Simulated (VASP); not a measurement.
# BHPb2O4 (C2/m) in VASP: electric field gradients with r2SCAN

Aim: the electric field gradients of BHPb2O4 with r2SCAN.

Everything below comes from runs of VASP 6.6.1. Logs are shortened: lines on timing, memory, paths and dates and some standing lists are left out, and cuts for length are marked.

**1. The cell of the first run**

Symmetry: C2/m, No. 12, monoclinic system. Conventional cell: a = 13.182 Å, b = 5.851 Å, c = 7.631 Å, α = 90.00°, β = 116.59°, γ = 90.00°. B (site symmetry m) has 3 O at 1.37 to 1.41 Å within 1.8 Å. Within 1.4 Å of H (site symmetry m) lie 1 O at 1.02 Å. Pb (site symmetry m) has 3 O at 2.25 to 2.32 Å within 3.0 Å. Within 3.4 Å of Pb (site symmetry m) lie 7 O at 2.28 to 3.28 Å and 1 B at 3.18 Å and 2 H at 3.27 to 3.37 Å. Within 1.8 Å of O (site symmetry m) lie 1 B at 1.38 Å and 1 H at 1.61 Å. O (site symmetry m) has 1 H at 1.02 Å and 1 B at 1.41 Å within 1.5 Å. O (site symmetry m) has 1 B at 1.37 Å within 1.8 Å. O (site symmetry 2) has 4 Pb at 2.32 to 2.34 Å and 6 O at 2.89 to 3.14 Å and 2 H at 3.12 Å within 3.2 Å.

**2. Electric field gradients, r2SCAN**

File POSCAR:

```
BHPb2O4
1.0
    6.5909140000     -2.9255330000      0.0000000000
    6.5909140000      2.9255330000      0.0000000000
   -3.4161570000      0.0000000000      6.8237540000
B H Pb O
2 2 4 8
Direct
    0.3295670000      0.3295670000      0.3383440000
    0.6704330000      0.6704330000      0.6616560000
    0.4542650000      0.4542650000      0.6091610000
    0.5457350000      0.5457350000      0.3908390000
    0.0593990000      0.0593990000      0.2608400000
    0.9406010000      0.9406010000      0.7391600000
    0.6518690000      0.6518690000      0.0627290000
    0.3481310000      0.3481310000      0.9372710000
    0.4096000000      0.4096000000      0.2681970000
    0.5904000000      0.5904000000      0.7318030000
    0.3680420000      0.3680420000      0.5434470000
    0.6319580000      0.6319580000      0.4565530000
    0.2155980000      0.2155980000      0.2127740000
    0.7844020000      0.7844020000      0.7872260000
    0.2528660000      0.7471340000      0.0000000000
    0.7471340000      0.2528660000      0.0000000000
```

File INCAR.step1:

```
ALGO = Normal ; EDIFF = 1E-4
ENCUT = 520 ; GGA = PE
ISMEAR = -1 ; LASPH = True
LCHARG = False ; LREAL = Auto
LWAVE = True ; NBANDS = 70
NELM = 100 ; PREC = Accurate
SIGMA = 0.02
```

File INCAR.step2:

```
ALGO = Normal ; EDIFF = 1E-8
ENCUT = 520 ; ISIF = 2
ISMEAR = -1 ; ISTART = 1
LASPH = True ; LCHARG = False
LEFG = True ; LMIXTAU = True
LREAL = Auto ; LWAVE = False
METAGGA = R2SCAN ; NBANDS = 70
NELM = 100 ; PREC = Accurate
SIGMA = 0.02
```

File KPOINTS:

```
k-points
0
Gamma
  4 4 3
```

Potentials or basis: VASP PAW PBE potentials, release 64 (B, H, Pb_d, O).

The run is started by

```
> cat potpaw_PBE.64/B/POTCAR potpaw_PBE.64/H/POTCAR potpaw_PBE.64/Pb_d/POTCAR potpaw_PBE.64/O/POTCAR > POTCAR
> cp INCAR.step1 INCAR
> mpirun -np 1 vasp_std > vasp.out
> cp INCAR.step2 INCAR
> mpirun -np 1 vasp_std > vasp.out
```

OUTCAR:

```text
EDIFF = 1E-8
   ENCUT = 520
   ISIF = 2
   ISMEAR = -1
   ISTART = 1
   LASPH = True
   LREAL = Auto
   METAGGA = R2SCAN
   NELM = 100
   PREC = Accurate

 ion  position               nearest neighbor table
   1  0.330  0.330  0.338-  13 1.37   9 1.38  11 1.41
   2  0.670  0.670  0.662-  14 1.37  10 1.38  12 1.41
   3  0.454  0.454  0.609-  11 1.02
   4  0.546  0.546  0.391-  12 1.02
   5  0.059  0.059  0.261-  13 2.25  15 2.32  16 2.32   6 3.57   7 3.74   7 3.74   8 4.03   8 4.03

   6  0.941  0.941  0.739-  14 2.25  15 2.32  16 2.32   5 3.57   8 3.74   8 3.74   7 4.03   7 4.03

   7  0.652  0.652  0.063-  10 2.28  15 2.34  16 2.34   8 3.68   5 3.74   5 3.74   6 4.03   6 4.03

   8  0.348  0.348  0.937-   9 2.28  15 2.34  16 2.34   7 3.68   6 3.74   6 3.74   5 4.03   5 4.03

   9  0.410  0.410  0.268-   1 1.38   8 2.28
  10  0.590  0.590  0.732-   2 1.38   7 2.28
  11  0.368  0.368  0.543-   3 1.02   1 1.41
  12  0.632  0.632  0.457-   4 1.02   2 1.41
  13  0.216  0.216  0.213-   1 1.37   5 2.25
  14  0.784  0.784  0.787-   2 1.37   6 2.25
  15  0.253  0.747  0.000-   5 2.32   6 2.32   7 2.34   8 2.34
  16  0.747  0.253  0.000-   5 2.32   6 2.32   7 2.34   8 2.34

  LATTYP: Found a base centered monoclinic cell.
 ALAT       =    13.1818280000
 B/A-ratio  =     0.4438736418
 C/A-ratio  =     0.5789109020
 COS(beta)  =    -0.4476622292

  Lattice vectors:

 A1 = (   6.5909140000,  -2.9255330000,   0.0000000000)
 A2 = (   6.5909140000,   2.9255330000,   0.0000000000)
 A3 = (  -3.4161570000,   0.0000000000,   6.8237540000)

Analysis of symmetry for initial positions (statically):
=====================================================================
 Subroutine PRICEL returns:
 Original cell was already a primitive cell.

 Routine SETGRP: Setting up the symmetry group for a
 base centered monoclinic supercell.

 Subroutine GETGRP returns: Found  4 space group operations
 (whereof  4 operations were pure point group operations)
 out of a pool of  4 trial point group operations.

The static configuration has the point symmetry C_2h.

Analysis of symmetry for dynamics (positions and initial velocities):
[... 1392 lines left out ...]
 [bands above 68 left out]

------------------------ aborting loop because EDIFF is reached ----------------------------------------

  FORCE on cell =-STRESS in cart. coord.  units (eV):
  Direction    XX          YY          ZZ          XY          YZ          ZX
  --------------------------------------------------------------------------------------
  -------------------------------------------------------------------------------------
  Total       -6.4507165     -3.6266992     -5.2900838      0.0000000      0.0000000     -0.3515873
  in kB      -39.2748498    -22.0809685    -32.2083982      0.0000000      0.0000000     -2.1406206
  external PRESSURE =     -31.1880722 kB  Pullay stress =       0.0000000 kB

 VOLUME and BASIS-vectors are now :
 -----------------------------------------------------------------------------
  energy-cutoff  :      520.00
  volume of cell :      263.15
      direct lattice vectors                 reciprocal lattice vectors
     6.590914000 -2.925533000  0.000000000     0.075862012 -0.170909028  0.037978588
     6.590914000  2.925533000  0.000000000     0.075862012  0.170909028  0.037978588
    -3.416157000  0.000000000  6.823754000     0.000000000  0.000000000  0.146546901

 POSITION                                       TOTAL-FORCE (eV/Angst)
 -----------------------------------------------------------------------------------
      3.18846      0.00000      2.30878        -0.023841      0.000000     -0.103013
      6.57721      0.00000      4.51498         0.023841      0.000000      0.103013
      3.90705      0.00000      4.15676        -0.264282      0.000000     -0.069088
      5.85862      0.00000      2.66699         0.264282      0.000000      0.069088
     -0.10808      0.00000      1.77991         0.249917      0.000000     -0.208317
      9.87375      0.00000      5.04385        -0.249917      0.000000      0.208317
[... 8 lines left out ...]
      6.59091      1.44600      0.00000        -0.000000     -0.069175      0.000000
      6.59091     -1.44600      0.00000        -0.000000      0.069175     -0.000000
 -----------------------------------------------------------------------------------
    total drift:                                0.000000     -0.000000     -0.000000

  FREE ENERGIE OF THE ION-ELECTRON SYSTEM (eV)
  ---------------------------------------------------
  free  energy   TOTEN  =      -321.2852451490 eV

  energy  without entropy=     -321.2852451490  energy(sigma->0) =     -321.28524515

 Electric field gradients (V/A^2)
---------------------------------------------------------------------
 ion       V_xx      V_yy      V_zz      V_xy      V_xz      V_yz
---------------------------------------------------------------------
   1     -19.720    33.444   -13.724    -0.000    -1.982     0.000
   2     -19.720    33.444   -13.724    -0.000    -1.982    -0.000
   3      15.581   -12.440    -3.141     0.000    13.470     0.000
   4      15.581   -12.440    -3.141    -0.000    13.470    -0.000
   5     -67.643   257.700  -190.056     0.000   261.355     0.000
   6     -67.643   257.700  -190.056    -0.000   261.355     0.000
[... 8 lines left out ...]
  15      -5.116    -0.493     5.609    -0.000     7.297     0.000
  16      -5.116    -0.493     5.609    -0.000     7.297    -0.000
---------------------------------------------------------------------

 Electric field gradients after diagonalization (V/A^2)
 (convention: |V_zz| > |V_xx| > |V_yy|)
----------------------------------------------------------------------
 ion       V_xx      V_yy      V_zz     asymmetry (V_yy - V_xx)/ V_zz
----------------------------------------------------------------------
   1     -20.316   -13.128    33.444       0.215
   2     -20.316   -13.128    33.444       0.215
   3     -12.440   -10.183    22.623       0.100
   4     -12.440   -10.183    22.623       0.100
   5     257.700   139.577  -397.276       0.297
   6     257.700   139.577  -397.276       0.297
[... 8 lines left out ...]
  15      -8.809    -0.493     9.302       0.894
  16      -8.809    -0.493     9.302       0.894
----------------------------------------------------------------------

           NMR quadrupolar parameters

 Cq : quadrupolar parameter    Cq=e*Q*V_zz/h
 eta: asymmetry parameters     (V_yy - V_xx)/ V_zz
 Q  : nuclear electric quadrupole moment in mb (millibarn)
----------------------------------------------------------------------
 ion       Cq(MHz)       eta       Q (mb)
----------------------------------------------------------------------
   1       0.081       0.215       1.000
   2       0.081       0.215       1.000
   3       0.055       0.100       1.000
   4       0.055       0.100       1.000
   5      -0.961       0.297       1.000
   6      -0.961       0.297       1.000
[... 8 lines left out ...]
  15       0.022       0.894       1.000
  16       0.022       0.894       1.000
----------------------------------------------------------------------
```

OUTCAR.step1:

```text
EDIFF = 1E-4
   ENCUT = 520
   GGA = PE
   ISMEAR = -1
   LASPH = True
   LREAL = Auto
   NELM = 100
[... 1470 lines left out ...]
     -0.10808      0.00000      1.77991         0.063774      0.000000      0.040822
      9.87375      0.00000      5.04385        -0.063774      0.000000     -0.040822
[... 8 lines left out ...]
      6.59091      1.44600      0.00000        -0.000000     -0.061428      0.000000
      6.59091     -1.44600      0.00000         0.000000      0.061428     -0.000000
 -----------------------------------------------------------------------------------
    total drift:                                0.000000     -0.000000     -0.000000

  FREE ENERGIE OF THE ION-ELECTRON SYSTEM (eV)
  ---------------------------------------------------
  free  energy   TOTEN  =       -99.0977908844 eV

  energy  without entropy=      -99.0977908844  energy(sigma->0) =      -99.09779088
```

Wall time 28 min (1 thread of Intel Xeon Platinum 8488C (Sapphire Rapids), shared host); peak memory 0.59 GiB.

Results:

- Free energy: -321.2852 eV
- Pressure: -3.1 GPa
- Largest force: 0.416 eV/Å
- Band gap on the k mesh: 3.58 eV (least direct gap 3.76 eV)
- Largest electric field gradient by atom: B +33.4; H +22.6; Pb -397.3, -351.1 (each value once); O +47.6, +81.7, +53.7, +9.3 (each value once) V/Å²

Forces on the atoms (eV/Å):
```
B   -0.024  0.000 -0.103
B    0.024  0.000  0.103
H   -0.264  0.000 -0.069
H    0.264  0.000  0.069
Pb   0.250  0.000 -0.208
Pb  -0.250  0.000  0.208
Pb  -0.184  0.000 -0.192
Pb   0.184  0.000  0.192
O   -0.240  0.000  0.002
O    0.240  0.000 -0.002
O    0.404  0.000 -0.102
O   -0.404  0.000  0.102
O    0.181  0.000  0.228
O   -0.181  0.000 -0.228
O    0.000 -0.069  0.000
O    0.000  0.069  0.000
```

Electric field gradients, principal values (V/Å²):
| atom | least | middle | greatest (by size) |
| --- | --- | --- | --- |
| 1 B | -13.128 | -20.316 | 33.444 |
| 2 B | -13.128 | -20.316 | 33.444 |
| 3 H | -10.183 | -12.440 | 22.623 |
| 4 H | -10.183 | -12.440 | 22.623 |
| 5 Pb | 139.577 | 257.700 | -397.276 |
| 6 Pb | 139.577 | 257.700 | -397.276 |
| 7 Pb | 105.861 | 245.274 | -351.135 |
| 8 Pb | 105.861 | 245.274 | -351.135 |
| 9 O | -17.780 | -29.783 | 47.563 |
| 10 O | -17.780 | -29.783 | 47.563 |
| 11 O | -24.012 | -57.652 | 81.664 |
| 12 O | -24.012 | -57.652 | 81.664 |
| 13 O | -12.271 | -41.434 | 53.705 |
| 14 O | -12.271 | -41.434 | 53.705 |
| 15 O | -0.493 | -8.809 | 9.302 |
| 16 O | -0.493 | -8.809 | 9.302 |

Caveat: the cell stands under tension; without QUAD_EFG the Cq values of the log hold for a quadrupole moment of 1 mb, not for the nuclei; the PAW data sets were made with another functional, which shifts forces and pressure a little; spin-orbit coupling is left out, which moves the levels of the heavy elements.
